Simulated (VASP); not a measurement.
# HgPd (Potarite) (P4/mmm) in VASP: further runs, part 2 of 2

VASP 6.6.1. The steps go on from the part before.

## 3. Single point, LDA

Contents of INCAR:

```
SYSTEM = HgPd
PREC = Accurate
ENCUT = 520
EDIFF = 1E-6
ISMEAR = -1
SIGMA = 0.05
LREAL = .False.
LASPH = .True.
NELM = 60
ALGO = Normal
ISIF = 2
LWAVE = .False.
LCHARG = .False.
NBANDS = 18
```

Contents of KPOINTS:

```
Automatic mesh
0
Gamma
  4 4 4
  0 0 0
```

Contents of POSCAR:

```
HgPd
1.0
    3.0260000000      0.0000000000      0.0000000000
    0.0000000000      3.0260000000      0.0000000000
    0.0000000000      0.0000000000      3.7020000000
Hg Pd
1 1
Direct
    0.0000000000      0.0000000000      0.0000000000
    0.5000000000      0.5000000000      0.5000000000
```

Potentials or basis: VASP PAW LDA potentials, release 64 (Hg, Pd).

Run with:

```sh
cat potpaw_LDA.64/Hg/POTCAR potpaw_LDA.64/Pd/POTCAR > POTCAR
mpirun -np 1 vasp_std > vasp.out
```

OUTCAR:

```text
SYSTEM = HgPd
   PREC = Accurate
   ENCUT = 520
   EDIFF = 1E-6
   ISMEAR = -1
   LREAL = .False.
   LASPH = .True.
   NELM = 60
   ISIF = 2

 ion  position               nearest neighbor table
   1  0.000  0.000  0.000-   2 2.83   2 2.83   2 2.83   2 2.83   2 2.83   2 2.83   2 2.83   2 2.83

   2  0.500  0.500  0.500-   1 2.83   1 2.83   1 2.83   1 2.83   1 2.83   1 2.83   1 2.83   1 2.83

  LATTYP: Found a simple tetragonal cell.
 ALAT       =     3.0260000000
 C/A-ratio  =     1.2233972241

  Lattice vectors:

 A1 = (   3.0260000000,   0.0000000000,   0.0000000000)
 A2 = (   0.0000000000,   3.0260000000,   0.0000000000)
 A3 = (   0.0000000000,   0.0000000000,   3.7020000000)

Analysis of symmetry for initial positions (statically):
=====================================================================
 Subroutine PRICEL returns:
 Original cell was already a primitive cell.

 Routine SETGRP: Setting up the symmetry group for a
 simple tetragonal supercell.

 Subroutine GETGRP returns: Found 16 space group operations
 (whereof 16 operations were pure point group operations)
 out of a pool of 16 trial point group operations.

The static configuration has the point symmetry D_4h.

Analysis of symmetry for dynamics (positions and initial velocities):
[... 152 lines left out ...]

 E-fermi :   6.7262     XC(G=0): -12.8603

 val. band max:        6.6927303688   @ k =   0.5000   0.0000   0.2500
 cond. band min:       6.7782684990   @ k =   0.5000   0.2500   0.2500
 fundamental gap:      0.0855381302
 Fermi energy:         6.7262338641

 k-point     1 :       0.0000    0.0000    0.0000
  band No.  band energies     occupation
      1      -3.0005      2.00000
      2      -1.7923      2.00000
      3      -1.5203      2.00000
      4      -0.2191      2.00000
      5      -0.2191      2.00000
      6       0.3019      2.00000
[... 355 lines left out ...]
      5       1.0687      2.00000
      6       2.3216      2.00000
[... 10 lines left out ...]
     17      14.2880      0.00000
     18      14.3761      0.00000

------------------------ aborting loop because EDIFF is reached ----------------------------------------

  FORCE on cell =-STRESS in cart. coord.  units (eV):
  Direction    XX          YY          ZZ          XY          YZ          ZX
  --------------------------------------------------------------------------------------
  -------------------------------------------------------------------------------------
  Total       -0.7238945     -0.7238945     -0.7032945      0.0000000      0.0000000      0.0000000
  in kB      -34.2146085    -34.2146085    -33.2409593      0.0000000      0.0000000      0.0000000
  external PRESSURE =     -33.8900588 kB  Pullay stress =       0.0000000 kB

 VOLUME and BASIS-vectors are now :
 -----------------------------------------------------------------------------
  energy-cutoff  :      520.00
  volume of cell :       33.90
      direct lattice vectors                 reciprocal lattice vectors
     3.026000000  0.000000000  0.000000000     0.330469266  0.000000000  0.000000000
     0.000000000  3.026000000  0.000000000     0.000000000  0.330469266  0.000000000
     0.000000000  0.000000000  3.702000000     0.000000000  0.000000000  0.270124257

 POSITION                                       TOTAL-FORCE (eV/Angst)
 -----------------------------------------------------------------------------------
      0.00000      0.00000      0.00000         0.000000      0.000000      0.000000
      1.51300      1.51300      1.85100         0.000000      0.000000      0.000000
 -----------------------------------------------------------------------------------
    total drift:                                0.000000      0.000000     -0.000000

  FREE ENERGIE OF THE ION-ELECTRON SYSTEM (eV)
  ---------------------------------------------------
  free  energy   TOTEN  =        -7.8862886638 eV

  energy  without entropy=       -7.8696597702  energy(sigma->0) =       -7.87797422
```

It took 4.1 s on 1 thread of Intel Xeon 6975P-C (Granite Rapids), shared host; peak memory 0.13 GiB.

Results:

* Free energy: -7.8863 eV
* Pressure: -3.4 GPa
* Band gap on the k mesh: none (metal or under the smearing width)

Levels at points of the mesh, in eV from the Fermi level:
```tsv
k point	band 7	band 8	band 9	band 10	band 11	band 12	band 13	band 14	band 15	band 16
(0.00, 0.00, 0.00)	-3.41	-2.74	-1.53	-1.53	-1.43	2.66	8.19	8.19	8.45	15.06
(0.50, 0.00, 0.00)	-3.58	-3.52	-3.48	-2.51	-1.99	0.19	9.95	10.18	11.09	11.26
(0.50, 0.50, 0.00)	-1.76	-1.67	-1.67	-0.89	-0.05	-0.05	3.21	6.36	10.26	10.97
(0.00, 0.00, 0.50)	-5.50	-3.86	-2.41	-2.41	-1.87	-1.60	12.92	12.92	14.25	14.39
(0.50, 0.00, 0.50)	-3.05	-1.73	-1.51	-1.45	-1.38	-0.86	2.01	4.45	13.77	14.13
(0.50, 0.50, 0.50)	-4.09	-4.09	-1.68	-0.88	1.61	5.52	5.52	6.42	6.42	6.98
```

Caveat: the k mesh is coarse (spacing up to 0.52 Å⁻¹), so the values aren't converged. Spin-orbit coupling is left out, which matters for the levels of Hg.

## 4. Single point, PBEsol

Contents of INCAR:

```
SYSTEM = HgPd
  PREC = Accurate
  ENCUT = 520
  EDIFF = 1E-6
  ISMEAR = -1
  SIGMA = 0.05
  LREAL = .False.
  LASPH = .True.
  NELM = 60
  ALGO = Normal
  ISIF = 2
  LWAVE = .False.
  LCHARG = .False.
  GGA = PS
  NBANDS = 18
```

Contents of KPOINTS:

```
regular mesh
0
Gamma
  4 4 4
  0 0 0
```

POSCAR is that of step 3.

Potentials or basis: VASP PAW PBE potentials, release 64 (Hg, Pd).

Run with:

```sh
cat potpaw_PBE.64/Hg/POTCAR potpaw_PBE.64/Pd/POTCAR > POTCAR
mpirun -np 1 vasp_std > vasp.out
```

Wall time 4.7 s (1 thread of Intel Xeon 6975P-C (Granite Rapids), shared host); peak memory 0.14 GiB.

It converged, with:

- Free energy: -6.9192 eV
- Pressure: 0.7 GPa
- Band gap on the k mesh: none (metal or under the smearing width)

Stress tensor (GPa, compression positive):
```
0.69 0.00 0.00
0.00 0.69 0.00
0.00 0.00 0.80
```

Levels at points of the mesh, in eV from the Fermi level:
```csv
k point,band 9,band 10,band 11,band 12,band 13,band 14
"(0.00, 0.00, 0.00)",-1.52,-1.52,-1.42,2.67,8.22,8.22
"(0.50, 0.00, 0.00)",-3.48,-2.50,-1.97,0.20,9.94,10.19
"(0.50, 0.50, 0.00)",-1.66,-0.88,-0.06,-0.06,3.22,6.38
"(0.00, 0.00, 0.50)",-2.39,-2.39,-1.86,-1.60,12.94,12.94
"(0.50, 0.00, 0.50)",-1.50,-1.47,-1.38,-0.88,2.01,4.48
"(0.50, 0.50, 0.50)",-1.68,-0.87,1.63,5.51,5.51,6.42
```

Caveat: the k mesh is coarse (spacing up to 0.52 Å⁻¹), so the values aren't converged; the PAW data sets were made with another functional, which shifts forces and pressure a little. Spin-orbit coupling is left out, which matters for the levels of Hg.

## 5. Overview

```tsv
level	potentials or basis	gap on the mesh (eV)	pressure (GPa)
BLYP	VASP PAW PBE potentials, release 64 (Hg, Pd)	none	19.9
LDA	VASP PAW LDA potentials, release 64 (Hg, Pd)	none	-3.4
PBEsol	VASP PAW PBE potentials, release 64 (Hg, Pd)	none	0.7
```

Alike in all rows: task single point; no spin polarisation; cell as given; k mesh 4 × 4 × 4; cutoff (eV) 520; smearing fermi-dirac 0.05 eV; the mesh is coarse, so values aren't converged.

Caveats: all runs use coarse meshes; so large a pressure means that the cell lies far from this level's equilibrium, or that cutoff or potentials fall short (some runs); the potentials were made for another functional, which shifts forces and pressure (some runs); the PAW data sets were made with another functional, which shifts forces and pressure a little (some runs).

Absolute energies hang on the potentials; compare differences alone.
